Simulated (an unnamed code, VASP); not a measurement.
**YSi in two plane-wave programs**

One calculation is typed for both programs; each brings its own data sets and cutoff. How far apart do they land?

Main program and level: unnamed code; plane waves, with VASP 6.6.1 beside it; single point at PBEsol.

## (1) Starting point

It takes space group Cmcm (No. 63, orthorhombic). Conventional cell: a = 4.287 Å, b = 10.568 Å, c = 3.834 Å, α = 90.00°, β = 90.00°, γ = 90.00°. Nearest to Y lie 7 Si at 2.96 to 3.13 Å. Nearest to Si lie 2 Si at 2.49 Å and 7 Y at 2.96 to 3.13 Å. Farther neighbours are not listed.

As a file:

```cif
data_structure
_symmetry_space_group_name_H-M 'P 1'
_symmetry_Int_Tables_number 1
_cell_length_a 5.7019
_cell_length_b 5.7019
_cell_length_c 3.8337
_cell_angle_alpha 90.000
_cell_angle_beta 90.000
_cell_angle_gamma 135.841
_cell_volume 86.83
loop_
_atom_site_label
_atom_site_type_symbol
_atom_site_fract_x
_atom_site_fract_y
_atom_site_fract_z
_atom_site_occupancy
Y1 Y 0.85937 0.14063 0.25000 1
Y2 Y 0.14063 0.85937 0.75000 1
Si3 Si 0.57552 0.42448 0.25000 1
Si4 Si 0.42448 0.57552 0.75000 1
```

## (2) VASP: single point, PBEsol

With cell and atoms fixed, the geometry can't cause a difference; cores, projectors, grids and the points listed under the comparison can.

Lines of VASP's logs that name or quote its potential files are left out.

Input file INCAR:

```
SYSTEM = YSi
PREC = Accurate
ENCUT = 400
EDIFF = 1E-05
NELM = 100
ISMEAR = 0
SIGMA = 0.05
LREAL = .FALSE.
ALGO = Normal
GGA = PS
NBANDS = 21
LORBIT = 11
LWAVE = .FALSE.
LCHARG = .FALSE.
KPAR = 4
```

Input file POSCAR:

```
YSi
1.0
    2.1432990152     -5.2837738283      0.0000000000
    2.1432990152      5.2837738283      0.0000000000
    0.0000000000      0.0000000000      3.8336549400
Y Si
2 2
Direct
    0.8593721800      0.1406278200      0.2500000000
    0.1406278200      0.8593721800      0.7500000000
    0.5755238800      0.4244761200      0.2500000000
    0.4244761200      0.5755238800      0.7500000000
```

Input file KPOINTS:

```
Automatic mesh
0
Gamma
6 6 6
0 0 0
```

PAW data sets: Y_sv and Si (PBE family, release 64).

On the command line:

```sh
> mpirun -np 4 vasp_std
```

Numbers of over 12 decimals in the logs are rounded to 6 here.

The log of the run:

```text
[banner, memory and clock lines left out]
running    4 mpi-ranks, on    1 nodes
 distrk:  each k-point on    1 cores,    4 groups
 distr:  one band on    1 cores,    1 groups

 POSCAR found type information on POSCAR Y Si
 POSCAR found :  2 types and       4 ions
|                                                                             |
|               ----> ADVICE to this user running VASP <----                  |
|                                                                             |
|     You enforced a specific xc type in the INCAR file but a different       |
|     [... a line on the potential file left out ...]
|     I HOPE YOU KNOW WHAT YOU ARE DOING!                                     |
|                                                                             |

 LDA part: xc-table for (Slater+PW92), standard interpolation
 POSCAR, INCAR and KPOINTS ok, starting setup
 FFT: planning ... GRIDC
 FFT: planning ... GRID_SOFT
 FFT: planning ... GRID
 WAVECAR not read
 entering main loop
       N       E                     dE             d eps       ncg     rms          rms(c)
DAV:   1     0.103848340583E+03    0.10385E+03   -0.12510E+04  2184   0.110E+03
DAV:   2    -0.206921563888E+02   -0.12454E+03   -0.11946E+03  2615   0.255E+02
DAV:   3    -0.298614564736E+02   -0.91693E+01   -0.90857E+01  3780   0.457E+01
DAV:   4    -0.301890055395E+02   -0.32755E+00   -0.32638E+00  2831   0.882E+00
DAV:   5    -0.301981998422E+02   -0.91943E-02   -0.91930E-02  3267   0.135E+00    0.402E+01
DAV:   6    -0.289129057912E+02    0.12853E+01   -0.30946E+00  2497   0.769E+00    0.279E+01
DAV:   7    -0.288468694119E+02    0.66036E-01   -0.20399E+00  3253   0.656E+00    0.558E+00
DAV:   8    -0.287948736643E+02    0.51996E-01   -0.48087E-01  2493   0.315E+00    0.141E+00
DAV:   9    -0.287933860866E+02    0.14876E-02   -0.24502E-02  3111   0.891E-01    0.373E-01
DAV:  10    -0.287933106963E+02    0.75390E-04   -0.18244E-03  3107   0.301E-01    0.864E-02
DAV:  11    -0.287932915543E+02    0.19142E-04   -0.10526E-04  2822   0.612E-02    0.379E-02
DAV:  12    -0.287932894363E+02    0.21180E-05   -0.13307E-05  1825   0.227E-02
   1 F= -.28793289E+02 E0= -.28790444E+02  d E =-.569079E-02
```

OUTCAR, selected parts (step 2):

```text
ion  position               nearest neighbor table
   1  0.859  0.141  0.250-   4 2.96   4 2.96   4 2.96   4 2.96   3 3.00   3 3.13   3 3.13   2 3.54
                             2 3.54   2 3.69   2 3.69   2 3.69   2 3.69
   2  0.141  0.859  0.750-   3 2.96   3 2.96   3 2.96   3 2.96   4 3.00   4 3.13   4 3.13   1 3.54
                             1 3.54   1 3.69   1 3.69   1 3.69   1 3.69
   3  0.576  0.424  0.250-   4 2.49   4 2.49   2 2.96   2 2.96   2 2.96   2 2.96   1 3.00   1 3.13
                             1 3.13
   4  0.424  0.576  0.750-   3 2.49   3 2.49   1 2.96   1 2.96   1 2.96   1 2.96   2 3.00   2 3.13
                             2 3.13

  LATTYP: Found a base centered orthorhombic cell.
 ALAT       =     4.2865980304
 B/A-ratio  =     2.4652527673
 C/A-ratio  =     0.8943350678

 Subroutine GETGRP returns: Found  8 space group operations
 (whereof  4 operations were pure point group operations)

The static configuration has the point symmetry C_2h.
 The point group associated with its full space group is D_2h.

 Found     52 irreducible k-points:

   k-points           NKPTS =     52   k-points in BZ     NKDIM =     52   number of bands    NBANDS=     21

   dimension x,y,z NGX =    40 NGY =   40 NGZ =   28
   dimension x,y,z NGXF=    80 NGYF=   80 NGZF=   56

   ENCUT  =  400.0 eV  29.40 Ry    5.42 a.u.   9.30  9.30  6.25*2*pi/ulx,y,z

   NELECT =      30.0000    total number of electrons

 k-points in reciprocal lattice and weights: Automatic mesh
   0.00000000  0.00000000  0.00000000       0.005
   0.16666667  0.00000000  0.00000000       0.019
   0.33333333  0.00000000  0.00000000       0.019
   0.50000000 -0.00000000  0.00000000       0.009
   0.16666667  0.16666667  0.00000000       0.009
   0.33333333  0.16666667  0.00000000       0.019
   0.50000000  0.16666667  0.00000000       0.019
  -0.33333333  0.16666667  0.00000000       0.019
  -0.16666667  0.16666667  0.00000000       0.009
[...]
-0.33333333  0.33333333  0.50000000       0.009
   0.50000000  0.50000000  0.50000000       0.005

 average (electrostatic) potential at core
       1 -34.5858       2 -34.5858       3 -83.4156       4 -83.4156

 E-fermi :   5.3953

 k-point     1 :       0.0000    0.0000    0.0000
  band No.  band energies     occupation
    ...
     10      -0.5298      2.00000
     11       2.6179      2.00000
     12       3.0867      2.00000
     13       3.7940      2.00000
     14       4.1588      2.00000
     15       5.6306      0.00000
     16       6.1854      0.00000
     17       7.1855      0.00000
     18       8.0067      0.00000
     19       8.0083      0.00000
    ...

 k-point     2 :       0.1667    0.0000    0.0000
  band No.  band energies     occupation
    ...
     10      -0.3856      2.00000
     11       1.7963      2.00000
     12       3.6359      2.00000
     13       3.6432      2.00000
     14       4.1134      2.00000
     15       5.6827      0.00000
     16       6.1361      0.00000
     17       6.6935      0.00000
     18       7.0598      0.00000
     19       7.9495      0.00000
    ...

 k-point     3 :       0.3333    0.0000    0.0000
  band No.  band energies     occupation
    ...
     10      -0.1037      2.00000
     11       1.2819      2.00000
     12       3.1378      2.00000
     13       3.2948      2.00000
     14       3.8700      2.00000
     15       6.0665      0.00000
     16       6.0962      0.00000
     17       6.6498      0.00000
     18       7.1513      0.00000
     19       7.4396      0.00000
    ...

  Total       -1.7837671     -1.6029028     -0.9987324      0.0000000      0.0000000      0.0000000
  in kB      -32.9138531    -29.5765672    -18.4284890      0.0000000      0.0000000      0.0000000
  external PRESSURE =     -26.9729697 kB  Pullay stress =       0.0000000 kB

  energy-cutoff  :      400.00
  volume of cell :       86.83
      direct lattice vectors                 reciprocal lattice vectors
     2.143299015 -5.283773828  0.000000000     0.233285228 -0.094629334  0.000000000
     2.143299015  5.283773828  0.000000000     0.233285228  0.094629334  0.000000000
     0.000000000  0.000000000  3.833654940     0.000000000  0.000000000  0.260847681

 POSITION                                       TOTAL-FORCE (eV/Angst)
 -----------------------------------------------------------------------------------
      2.14330     -3.79768      0.95841         0.000000     -0.109060     -0.000000
      2.14330      3.79768      2.87524         0.000000      0.109060      0.000000
      2.14330     -0.79810      0.95841         0.000000     -0.015616     -0.000000
      2.14330      0.79810      2.87524         0.000000      0.015616     -0.000000
 -----------------------------------------------------------------------------------
    total drift:                                0.000000     -0.000000     -0.000000

  FREE ENERGIE OF THE ION-ELECTRON SYSTEM (eV)
  ---------------------------------------------------
  free  energy   TOTEN  =       -28.7932894363 eV

  energy  without entropy=      -28.7875986430  energy(sigma->0) =      -28.79044404

 total charge
# of ion       s       p       d       f       tot
--------------------------------------------------
    1        2.184   6.358   1.062   0.027   9.630
    2        2.184   6.358   1.062   0.027   9.630
    3        0.761   0.896   0.000   0.000   1.657
    4        0.761   0.896   0.000   0.000   1.657
--------------------------------------------------
tot          5.890  14.508   2.123   0.054  22.575

[... 3 further parts left out ...]
```

The run ends at a pressure of -2.70 GPa, with forces up to 0.11 eV/Å.

## (3) the unnamed code: single point, PBEsol

The unnamed code runs on its default PAW (the set named soft_2) files.

The same cell, functional, mesh and smearing now go to the unnamed code, which takes its cutoff from its data sets.

Input file input.yaml:

```yaml
crystal:
  lattice:
    - [2.1432990152, -5.2837738283, 0.0]
    - [2.1432990152, 5.2837738283, 0.0]
    - [0.0, 0.0, 3.83365494]
  atoms:
    - { symbol: "Y", position: [0.85937218, 0.14062782, 0.25] }
    - { symbol: "Y", position: [0.14062782, 0.85937218, 0.75] }
    - { symbol: Si, position: [0.57552388, 0.42447612, 0.25] }
    - { symbol: Si, position: [0.42447612, 0.57552388, 0.75] }
hamiltonian:
  xc: pbesol
  pseudopotentials: { kind: paw }
kpoints:
  mp_grid: { grid: [6, 6, 6] }
scf:
  occupations: { method: gaussian, width: 0.05 }
  n_extra_bands: 5
output:
  forces: true
  stress: true
  eigenvalues: true
```

On the command line:

```sh
> dft run input.yaml --threads 2 --pin off --max-ram 4608MiB --backend cpu --events-out ev --progress --plain --runs-dir out
```

The log of the run:

```text
scf.n_extra_bands = 5 over 15 filled bands (N_el = 30.0): the run solves 20 bands
Engine: dft, aarch64-unknown-linux-gnu
Pseudopotentials: kind: paw
Pseudopotential: Y, paw, valence charge 11, recommended cutoff 420 eV (normal), Y.paw
Pseudopotential: Si, paw, valence charge 4, recommended cutoff 420 eV (normal), Si.paw
Functional definition: PBEsol
  exchange = pbesol_x
  correlation = pbesol_c
Crystal: 4 atoms, lattice volume = 86.830 Å³
Basis set: ecut = 420 eV, 1711 PW (Γ), exchange–correlation on 80×80×54 points (8 copies of the dense FFT grid, shifted against one another)
Bands: 20, of which v1, the nominal top of the filled ones, is band 15 counted from 1 (14 counted from 0)
Symmetry: 8 space group operations
Space group: Cmcm (ITA 63), of the structure as read, at distance tolerance 4.4e-5 Å
k-points: 52 of 216
Non-local potential: Y, projectors of the file, l = 0: 3, l = 1: 2, l = 2: 2, l = 3: 1
Non-local potential: Si, projectors of the file, l = 0: 2, l = 1: 2, l = 2: 2
PAW form: soft (Blöchl's): semilocal exchange-correlation on the pseudo side does not see the compensation charge
PAW frozen core: Y, regenerated for the run's functional, and the local potential with it (the file was generated under x = pbe(κ = 0.804, μ = 0.219515), c = pbe(β = 0.066725))
PAW frozen core: Si, regenerated for the run's functional, and the local potential with it (the file was generated under x = pbe(κ = 0.804, μ = 0.219515), c = pbe(β = 0.066725))
PAW one-centre angular grid: Y, 590 points (default); XC on 64 Gauss nodes
PAW one-centre angular grid: Si, 110 points (default); XC on 64 Gauss nodes
Initial density: superposition of atomic densities (neutral atoms: chi_scale 0, normalization atom), corrected by the library's trained network
Initial wavefunctions: pseudopotential atomic-orbital guess
Functional: x = pbesol(κ = 0.804, μ = 0.123457), c = pbesol(β = 0.046)
SCF iter   1: F=—  HF=-8836.799611 eV  |F-HF|=—  |Δ(HF+E_count)|=         —  Δρ=2.93e-3  dr2=1.12e-2  ethr=1.77e-3  ⟨swp⟩=5.8  Hψ=5309  notcnv=0
preconditioner: auto → Kerker (q_TF=auto, 2.285 Å⁻¹)  [metal: Δε(μ)=0.014 eV  Ē_g=5.805 eV  σ=0.050 eV  W_gap=0.15  n_scr=20 (ndim 8)  ℏωp=14.9 eV  f_vac=0.000  D(μ)=4.50/eV (n_scr^D=40)]
SCF iter   2: F=—  HF=-8836.797001 eV  |F-HF|=—  |Δ(HF+E_count)|=   2.61e-3  Δρ=1.68e-3  dr2=3.53e-3  ethr=3.74e-5  ⟨swp⟩=2.2  Hψ=1977  notcnv=0
SCF iter   3: F=—  HF=-8836.796445 eV  |F-HF|=—  |Δ(HF+E_count)|=   5.56e-4  Δρ=2.74e-4  dr2=1.10e-4  ethr=1.18e-5  ⟨swp⟩=2.0  Hψ=1282  notcnv=0
SCF iter   4: F=—  HF=-8836.796423 eV  |F-HF|=—  |Δ(HF+E_count)|=   2.20e-5  Δρ=8.95e-5  dr2=1.09e-5  ethr=3.66e-7  ⟨swp⟩=2.7  Hψ=1656  notcnv=0
SCF iter   5: F=—  HF=-8836.796419 eV  |F-HF|=—  |Δ(HF+E_count)|=   4.16e-6  Δρ=1.62e-5  dr2=2.78e-7  ethr=3.62e-8  ⟨swp⟩=2.5  Hψ=1595  notcnv=0
SCF iter   6: F=-8836.796419 eV  HF=-8836.796419 eV  |F-HF|=2.63e-9  |Δ(HF+E_count)|=   3.07e-8  Δρ=2.69e-6  dr2=7.16e-9  ethr=3.33e-10  ⟨swp⟩=6.5  Hψ=4231  notcnv=0
SCF 1 converged in 6 iterations: F = -8836.796419 eV  dr2 = 7.16e-9
  greatest PAW one-centre occupation: 0.992 electrons in one spin orbital (limit 2), on the Y atom at site 1 (counted from 0), in its partial waves of l = 0
SCF converged after 6 iterations
Free energy (F): -8836.796419 eV
Harris-Foulkes:  -8836.796419 eV  (|F-HF|=2.63e-9)
Internal energy: -8836.790706 eV  (E = F + TS)
E sigma→0 (E₀):  -8836.793563 eV
Entropy (-TS):   -0.005713 eV (-1.428 meV/atom)
Fermi energy:    10.337559 eV
--- Per-component energies (eV) ---
  E_band       = -175.856843
  E_kinetic    = 693.730604
  E_local      = -1191.379133  (includes V_loc(G=0)·N_el)
  E_nonlocal   = 153.799145
  E_hartree    = 387.756645
  E_xc         = -455.553899
  E_vxc        = -493.689797  (∫ρ·V_xc dr)
  E_paw        = -6544.484157  (= ΣΔE_a)
  E_vpaw       = -113.831399  (= ΣTr[D̂ρ^β])
  E_aug_tail   = 0.000016  (compensation charges beyond the density's cutoff)
  E_ewald      = -1881.020594
  E_core_change = 0.360667  (= ΣΔE_core)
  E_smearing   = -0.005713  (= −TS)
  E_closure    = 0.000000  (closes the sum)
  Σ components = -8836.796419   (vs F -8836.796419, Δ=0.00e0)
--- Forces (eV/Å), atoms counted from 1 ---
  atom   1  Y      0.00000000    -0.10747596     0.00000000
  atom   2  Y      0.00000000     0.10747596     0.00000000
  atom   3  Si     0.00000000    -0.01636082     0.00000000
  atom   4  Si     0.00000000     0.01636082     0.00000000
  max |Σ_I F_I| component: 1.73e-17 eV/Å
--- Stress (GPa, compression-positive) ---
       -3.283531       0.000000       0.000000
        0.000000      -2.944711       0.000000
        0.000000       0.000000      -1.840344
  P = ⅓ Tr σ = -2.6895 GPa (-26.895 kbar)
--- Band table (eV; the first three rows and the last of 52) ---
  k-point 0: bands = [... 11 lower, 8.0274, 8.7328, 9.1010, 10.5728, 11.1252, 12.1281, 12.9514, 12.9531, ... 1 higher]
  k-point 1: bands = [... 11 lower, 7.8029, 8.0024, 10.1334, 10.2874, 10.3082, 11.7655, 12.5568, 12.9542, ... 1 higher]
  k-point 2: bands = [... 11 lower, 8.0145, 8.2485, 8.9765, 9.2341, 10.1589, 12.5455, 12.6392, 13.2396, ... 1 higher]
  k-point 51: bands = [... 11 lower, 6.5270, 8.7231, 8.7231, 10.3228, 10.3228, 11.9104, 11.9104, 12.3826, ... 1 higher]
```

The job ended after 2.5 s (2 threads of Arm Neoverse V2, shared host; peak memory 0.38 GiB).

In the SCF lines HF is the Harris–Foulkes energy and dr2 the Hartree energy of the density residual, in eV; the loop may stop once dr2 is under the threshold and the program's other checks hold. Hψ counts applications of the Hamiltonian.

The run ends at a pressure of -2.69 GPa, with forces up to 0.11 eV/Å.

## (4) Differences

Known differences besides the potentials themselves: the cutoff is 420 eV in the unnamed code and 400 eV in VASP; the unnamed code makes its cores anew for this functional, VASP keeps those of its PBE data sets; VASP leaves aspherical gradient terms in its spheres out (LASPH is not set), the unnamed code keeps them. Total energies have different zeros and are not compared.

Both answers:

| quantity | unnamed code | VASP | difference |
| --- | --- | --- | --- |
| pressure (GPa) | -2.69 | -2.70 | +0.01 |

Forces (eV/Å; atoms numbered as in POSCAR):

```
atom       unnamed x, y, z          VASP x, y, z
  Y1  0.000, -0.107, 0.000  0.000, -0.109, 0.000
  Y2   0.000, 0.107, 0.000   0.000, 0.109, 0.000
 Si3  0.000, -0.016, 0.000  0.000, -0.016, 0.000
 Si4   0.000, 0.016, 0.000   0.000, 0.016, 0.000
```

The forces differ by 0.7 meV/Å r.m.s., which is 1.6 % of the r.m.s. force of 0.04 eV/Å (both taken over all components). The unnamed code's pressure holds a Pulay correction of 0.01 GPa; VASP's holds none.

## (5) Outcome

| Property | Result |
| --- | --- |
| r.m.s. force difference (single point, PBEsol) | 0.71 meV/Å |

The r.m.s. force difference is 0.71 meV/Å (single point, PBEsol), within the 12 meV/Å picked in this series as the mark of a large difference. How closely two codes agree says nothing of how well the functional describes the real material.

[Lines on the potential files, build, host, timing and source positions are cut from VASP's logs without a mark.]

[Logs are printed without paths, hosts, clocks, repeated set-up lines and the standing remarks that a program may print on its own settings, such as how far it seeks lower states.]

[Hosts, paths, dates, database ids (printed as entryN), source tags and the programs' standing remarks are cut or masked in the printed files.]
